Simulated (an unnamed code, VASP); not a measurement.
**PrBi in two plane-wave programs**

One calculation is typed for both programs; each brings its own data sets and cutoff. How far apart do they land? The cell comes out of the VASP series on this material, whose earlier steps may have relaxed, scaled or displaced it; both programs get it as it stands.

Method: plane waves, with VASP 6.6.1 beside it; relaxation of cell and atoms at PBEsol, DFT+U, in the unnamed code.

In doubt: a part-filled 4f shell, where there is one, can sit in one of many states, so energies may not be the lowest and differences between runs may mislead; derivatives with an open 4f shell can jump between states, which bears on forces and vibrations.

## (1) The structure

The structure is cubic, space group Fm-3m (No. 225). The conventional cell has a = 6.524 Å, b = 6.524 Å, c = 6.524 Å, α = 90.00°, β = 90.00°, γ = 90.00°. Bi has 6 Pr at 3.26 Å nearest. Nearest to Pr lie 6 Bi at 3.26 Å. Farther neighbours are not listed.

## (2) VASP: relaxation of cell and atoms, PBEsol, DFT+U

The relaxed volume is the usual yardstick between codes: its relative difference is about their pressure difference at one cell divided by the bulk modulus.

Lines of VASP's logs that name or quote its potential files are left out.

Input file INCAR:

```
SYSTEM = PrBi
PREC = Accurate
ENCUT = 450
EDIFF = 1E-06
NELM = 150
ISMEAR = 1
SIGMA = 0.15
LREAL = .FALSE.
ALGO = Normal
GGA = PS
NBANDS = 21
ISPIN = 2
MAGMOM = 0 2
LDAU = .TRUE.
LDAUTYPE = 2
LDAUL = -1 3
LDAUU = 0 6
LDAUJ = 0 0
LDAUPRINT = 1
LASPH = .TRUE.
LMAXMIX = 6
AMIX = 0.2
BMIX = 1E-04
AMIX_MAG = 0.8
BMIX_MAG = 1E-04
LORBIT = 11
LWAVE = .FALSE.
LCHARG = .FALSE.
KPAR = 2
IBRION = 2
NSW = 50
ISIF = 3
EDIFFG = -0.01
```

Input file POSCAR:

```
PrBi
1.0
    0.0000000000      3.2622187887      3.2622187887
    3.2622187887      0.0000000000      3.2622187887
    3.2622187887      3.2622187887      0.0000000000
Bi Pr
1 1
Direct
    0.5000000000      0.5000000000      0.5000000000
    0.0000000000      0.0000000000      0.0000000000
```

Input file KPOINTS:

```
Automatic mesh
0
Gamma
12 12 12
0 0 0
```

PAW data sets: Bi_d and Pr (PBE family, release 64).

Launch:

```
$ mpirun -np 2 vasp_std
```

Numbers of over 12 decimals in the logs are rounded to 6 here.

What it wrote:

```text
[banner, memory and clock lines left out]
running    2 mpi-ranks, on    1 nodes
 distrk:  each k-point on    1 cores,    2 groups
 distr:  one band on    1 cores,    1 groups

 POSCAR found type information on POSCAR BiPr
 POSCAR found :  2 types and       2 ions
|                                                                             |
|               ----> ADVICE to this user running VASP <----                  |
|                                                                             |
|     You enforced a specific xc type in the INCAR file but a different       |
|     [... a line on the potential file left out ...]
|     I HOPE YOU KNOW WHAT YOU ARE DOING!                                     |
|                                                                             |

 LDA part: xc-table for (Slater+PW92), standard interpolation
 POSCAR, INCAR and KPOINTS ok, starting setup
 FFT: planning ... GRIDC
 FFT: planning ... GRID_SOFT
 FFT: planning ... GRID
 WAVECAR not read
 entering main loop
       N       E                     dE             d eps       ncg     rms          rms(c)
DAV:   1     0.283828038208E+03    0.28383E+03   -0.11715E+04  6816   0.212E+03
DAV:   2     0.232456001512E+02   -0.26058E+03   -0.25430E+03  8289   0.447E+02
DAV:   3    -0.982707174385E+01   -0.33073E+02   -0.32292E+02  9414   0.191E+02
DAV:   4    -0.116239724596E+02   -0.17969E+01   -0.17596E+01 11345   0.381E+01
DAV:   5    -0.117301378877E+02   -0.10617E+00   -0.10244E+00 10852   0.657E+00    0.310E+01
DAV:   6    -0.858365424438E+01    0.31465E+01   -0.68457E+01  9701   0.399E+01    0.475E+01
DAV:   7    -0.745053015572E+01    0.11331E+01   -0.18784E+01 11359   0.638E+01    0.271E+01
DAV:   8    -0.770873804390E+01   -0.25821E+00   -0.11498E+00 10227   0.608E+00    0.252E+01
DAV:   9    -0.919817413627E+01   -0.14894E+01   -0.12763E+01 10880   0.232E+01    0.167E+01
DAV:  10    -0.718197679318E+01    0.20162E+01   -0.26333E+00  9937   0.225E+01    0.752E+00
DAV:  11    -0.869065792953E+01   -0.15087E+01   -0.99482E-01 11602   0.128E+01    0.344E+00
DAV:  12    -0.994378134798E+01   -0.12531E+01   -0.15862E+00 10336   0.839E+00    0.478E+00
DAV:  13    -0.985408019228E+01    0.89701E-01   -0.12188E-01 10025   0.275E+00    0.292E+00
DAV:  14    -0.985212561103E+01    0.19546E-02   -0.23340E-01  9389   0.384E+00    0.140E+00
[...]
DAV:  22    -0.990589516062E+01   -0.11626E-02   -0.64463E-04  8397   0.332E-01    0.148E-01
DAV:  23    -0.990644407400E+01   -0.54891E-03   -0.52246E-04 11074   0.277E-01    0.675E-02
DAV:  24    -0.990658529664E+01   -0.14122E-03   -0.93660E-05 10311   0.932E-02    0.579E-02
DAV:  25    -0.990666580898E+01   -0.80512E-04   -0.89613E-05  9702   0.121E-01    0.245E-02
DAV:  26    -0.990669068750E+01   -0.24879E-04   -0.83617E-05  9936   0.108E-01    0.125E-02
DAV:  27    -0.990668938620E+01    0.13013E-05   -0.22163E-05  9107   0.603E-02    0.289E-02
DAV:  28    -0.990669211504E+01   -0.27288E-05   -0.65105E-06  8658   0.351E-02    0.442E-03
DAV:  29    -0.990669233216E+01   -0.21712E-06   -0.76760E-07  5281   0.767E-03
   1 F= -.99066923E+01 E0= -.99059608E+01  d E =-.990669E+01  mag=     2.3012
 curvature:   0.00 expect dE= 0.000E+00 dE for cont linesearch  0.000E+00
 trial: gam= 0.00000 g(F)=  0.182E-58 g(S)=  0.126E-04 ort = 0.000E+00 (trialstep = 0.100E+01)
 search vector abs. value=  0.126E-04
 reached required accuracy - stopping structural energy minimisation
```

OUTCAR, selected parts (step 2):

```text
ion  position               nearest neighbor table
   1  0.500  0.500  0.500-   2 3.26   2 3.26   2 3.26   2 3.26   2 3.26   2 3.26
   2  0.000  0.000  0.000-   1 3.26   1 3.26   1 3.26   1 3.26   1 3.26   1 3.26

  LATTYP: Found a face centered cubic cell.
 ALAT       =     6.5244375774

 Subroutine GETGRP returns: Found 48 space group operations
 (whereof 48 operations were pure point group operations)

The static configuration has the point symmetry O_h .

 Found     72 irreducible k-points:

   k-points           NKPTS =     72   k-points in BZ     NKDIM =     72   number of bands    NBANDS=     21

   dimension x,y,z NGX =    32 NGY =   32 NGZ =   32
   dimension x,y,z NGXF=    64 NGYF=   64 NGZF=   64

   ENCUT  =  450.0 eV  33.07 Ry    5.75 a.u.   7.98  7.98  7.98*2*pi/ulx,y,z

   NELECT =      28.0000    total number of electrons

 k-points in reciprocal lattice and weights: Automatic mesh
   0.00000000  0.00000000  0.00000000       0.001
   0.08333333  0.00000000  0.00000000       0.005
   0.16666667  0.00000000  0.00000000       0.005
   0.25000000  0.00000000  0.00000000       0.005
   0.33333333  0.00000000  0.00000000       0.005
   0.41666667  0.00000000  0.00000000       0.005
   0.50000000  0.00000000  0.00000000       0.002
   0.08333333  0.08333333  0.00000000       0.003
   0.16666667  0.08333333  0.00000000       0.014
[...]
-0.33333333  0.50000000  0.16666667       0.007
  -0.25000000  0.50000000  0.25000000       0.003

atom =   2  type =  2  l = 3

 onsite density matrix

spin component  1

  0.4860  0.0000  0.3756 -0.0000 -0.0000  0.0000  0.0000
  0.0000  0.0002 -0.0000  0.0000  0.0000  0.0000  0.0000
  0.3756 -0.0000  0.2920 -0.0000  0.0000 -0.0000  0.0000
 -0.0000  0.0000 -0.0000  0.7770 -0.0000 -0.0000 -0.0000
 -0.0000  0.0000  0.0000 -0.0000  0.2920  0.0000 -0.3756
  0.0000  0.0000 -0.0000 -0.0000  0.0000  0.0011  0.0000
  0.0000  0.0000  0.0000 -0.0000 -0.3756  0.0000  0.4860

[...]
o =  0.0012  v =  0.0000  0.0000  0.0000  0.0000  0.0000  0.0000  0.0000  0.0000 -0.0000 -0.0000  0.0000  0.0000 -1.0000  0.0000      0.0000  0.0000  0.0000  0.0000  0.0000  0.0000  0.0000  0.0000  0.0000  0.0000  0.0000  0.0000  0.0000  0.0000
  o =  0.0012  v =  0.0000  0.0000  0.0000  0.0000  0.0000  0.0000  0.0000 -0.6124  0.0000  0.7906 -0.0000  0.0037 -0.0000  0.0029      0.0000  0.0000  0.0000  0.0000  0.0000  0.0000  0.0000  0.0000  0.0000  0.0000  0.0000  0.0000  0.0000  0.0000
  o =  0.0012  v =  0.0000  0.0000  0.0000  0.0000  0.0000  0.0000  0.0000  0.0029  0.0000 -0.0037  0.0000  0.7906  0.0000  0.6124      0.0000  0.0000  0.0000  0.0000  0.0000  0.0000  0.0000  0.0000  0.0000  0.0000  0.0000  0.0000  0.0000  0.0000
  o =  0.0023  v =  0.0000  0.0000  0.0000  0.0000  0.0000  0.0000  0.0000  0.0003 -0.0000  0.0003 -1.0000  0.0001 -0.0000 -0.0001      0.0000  0.0000  0.0000  0.0000  0.0000  0.0000  0.0000  0.0000  0.0000  0.0000  0.0000  0.0000  0.0000  0.0000
  o =  0.0023  v =  0.0000  0.0000  0.0000  0.0000  0.0000  0.0000  0.0000 -0.0057 -0.0000 -0.0044  0.0002  0.6124  0.0000 -0.7905      0.0000  0.0000  0.0000  0.0000  0.0000  0.0000  0.0000  0.0000  0.0000  0.0000  0.0000  0.0000  0.0000  0.0000
  o =  0.0023  v =  0.0000  0.0000  0.0000  0.0000  0.0000  0.0000  0.0000 -0.7905  0.0000 -0.6124 -0.0004 -0.0044 -0.0000  0.0057      0.0000  0.0000  0.0000  0.0000  0.0000  0.0000  0.0000  0.0000  0.0000  0.0000  0.0000  0.0000  0.0000  0.0000
  o =  0.7770  v =  0.0000 -0.0000 -0.0000  0.9385 -0.2114  0.0000  0.2729  0.0000  0.0000  0.0000  0.0000  0.0000  0.0000  0.0000      0.0000  0.0000  0.0000  0.0000  0.0000  0.0000  0.0000  0.0000  0.0000  0.0000  0.0000  0.0000  0.0000  0.0000
  o =  0.7770  v = -0.0000 -0.0000  0.0000  0.3452  0.5747 -0.0000 -0.7420  0.0000  0.0000  0.0000  0.0000  0.0000  0.0000  0.0000      0.0000  0.0000  0.0000  0.0000  0.0000  0.0000  0.0000  0.0000  0.0000  0.0000  0.0000  0.0000  0.0000  0.0000
  o =  0.7770  v =  0.7906 -0.0000  0.6124 -0.0000 -0.0000  0.0000  0.0000  0.0000  0.0000  0.0000  0.0000  0.0000  0.0000  0.0000      0.0000  0.0000  0.0000  0.0000  0.0000  0.0000  0.0000  0.0000  0.0000  0.0000  0.0000  0.0000  0.0000  0.0000

 average (electrostatic) potential at core
       1-103.9059       2 -72.4149

 E-fermi :   5.4299

 spin component 1
 k-point     1 :       0.0000    0.0000    0.0000
  band No.  band energies     occupation
    ...
      9     -11.6882      1.00000
     10      -4.9130      1.00000
     11       4.8437      1.00000
     12       4.8437      1.00000
     13       4.8437      1.00000
     14       7.1666     -0.00000
     15       7.1666     -0.00000
     16       7.1666     -0.00000
     17       7.2859     -0.00000
     18       7.2859     -0.00000
    ...

 k-point     2 :       0.0833    0.0000    0.0000
  band No.  band energies     occupation
    ...
      9     -11.6854      1.00000
     10      -4.8518      1.00000
     11       4.7329      1.00000
     12       4.8235      1.00000
     13       4.8235      1.00000
     14       6.3814     -0.00000
     15       6.6657     -0.00000
     16       6.6657     -0.00000
     17       7.3442     -0.00000
     18       7.3443     -0.00000
    ...

 k-point     3 :       0.1667    0.0000    0.0000
  band No.  band energies     occupation
    ...
      9     -11.6779      1.00000
     10      -4.6808      1.00000
     11       4.3055      1.00000
     12       4.7522      1.00000
     13       4.7522      1.00000
     14       5.7125     -0.01143
     15       6.0579     -0.00000
     16       6.0579     -0.00000
     17       7.5500     -0.00000
     18       7.5572     -0.00000
    ...

 k-point     4 :       0.2500    0.0000    0.0000
  band No.  band energies     occupation
    ...
      9     -11.6677      1.00000
     10      -4.4368      1.00000
     11       3.6042      1.00000
     12       4.6072      1.00000
     13       4.6072      1.00000
     14       5.4327      0.48421
     15       5.6402     -0.03170
     16       5.6402     -0.03170
     17       7.7175     -0.00000
     18       7.8942     -0.00000
    ...

 k-point     5 :       0.3333    0.0000    0.0000
  band No.  band energies     occupation
    ...
     12       4.4093      1.00000
     13       4.4093      1.00000
     14       5.3262      0.95697
     15       5.4237      0.53531
     16       5.4237      0.53523
     17       8.0379     -0.00000
     18       8.3165     -0.00000
     19       8.3165     -0.00000
     20       9.5906      0.00000
     21       9.9693      0.00000

 k-point     6 :       0.4167    0.0000    0.0000
  band No.  band energies     occupation
    ...
     12       4.2459      1.00000
     13       4.2459      1.00000
     14       5.2828      1.02302
     15       5.3340      0.93701
     16       5.3340      0.93697
     17       8.5263      0.00000
     18       8.7406      0.00000
     19       8.7406      0.00000
     20       9.5904      0.00000
     21       9.8481      0.00000

  Total        0.0131864      0.0131864      0.0131864      0.0000000     -0.0000000     -0.0000000
  in kB        0.3042758      0.3042758      0.3042758      0.0000000     -0.0000000     -0.0000000
  external PRESSURE =       0.3042758 kB  Pullay stress =       0.0000000 kB

  energy-cutoff  :      450.00
  volume of cell :       69.43
      direct lattice vectors                 reciprocal lattice vectors
     0.000000000  3.262218789  3.262218789    -0.153269916  0.153269916  0.153269916
     3.262218789  0.000000000  3.262218789     0.153269916 -0.153269916  0.153269916
     3.262218789  3.262218789  0.000000000     0.153269916  0.153269916 -0.153269916

 POSITION                                       TOTAL-FORCE (eV/Angst)
 -----------------------------------------------------------------------------------
      3.26222      3.26222      3.26222         0.000000      0.000000      0.000000
      0.00000      0.00000      0.00000        -0.000000     -0.000000     -0.000000
 -----------------------------------------------------------------------------------
    total drift:                                0.000000     -0.000000      0.000000

  FREE ENERGIE OF THE ION-ELECTRON SYSTEM (eV)
  ---------------------------------------------------
  free  energy   TOTEN  =        -9.9066923322 eV

  energy  without entropy=       -9.9044976407  energy(sigma->0) =       -9.90596077

 reached required accuracy - stopping structural energy minimisation

 total charge
# of ion       s       p       d       f       tot
--------------------------------------------------
    1        1.440   1.690   9.881   0.000  13.012
    2        1.954   5.349   0.419   2.340  10.062
--------------------------------------------------
tot          3.394   7.039  10.301   2.340  23.073

 magnetization (x)
# of ion       s       p       d       f       tot
--------------------------------------------------
    1       -0.005  -0.062   0.001   0.000  -0.065
    2       -0.016  -0.044   0.011   2.319   2.271
--------------------------------------------------
tot         -0.021  -0.106   0.012   2.319   2.205

[... 6 further parts left out ...]
```

(Continued in part 2 of 2.)

[Lines on the potential files, build, host, timing and source positions are cut from VASP's logs without a mark.]

[Logs are printed without paths, hosts, clocks, repeated set-up lines and the standing remarks that a program may print on its own settings, such as how far it seeks lower states.]

[Hosts, paths, dates, database ids (printed as entryN), source tags and the programs' standing remarks are cut or masked in the printed files.]
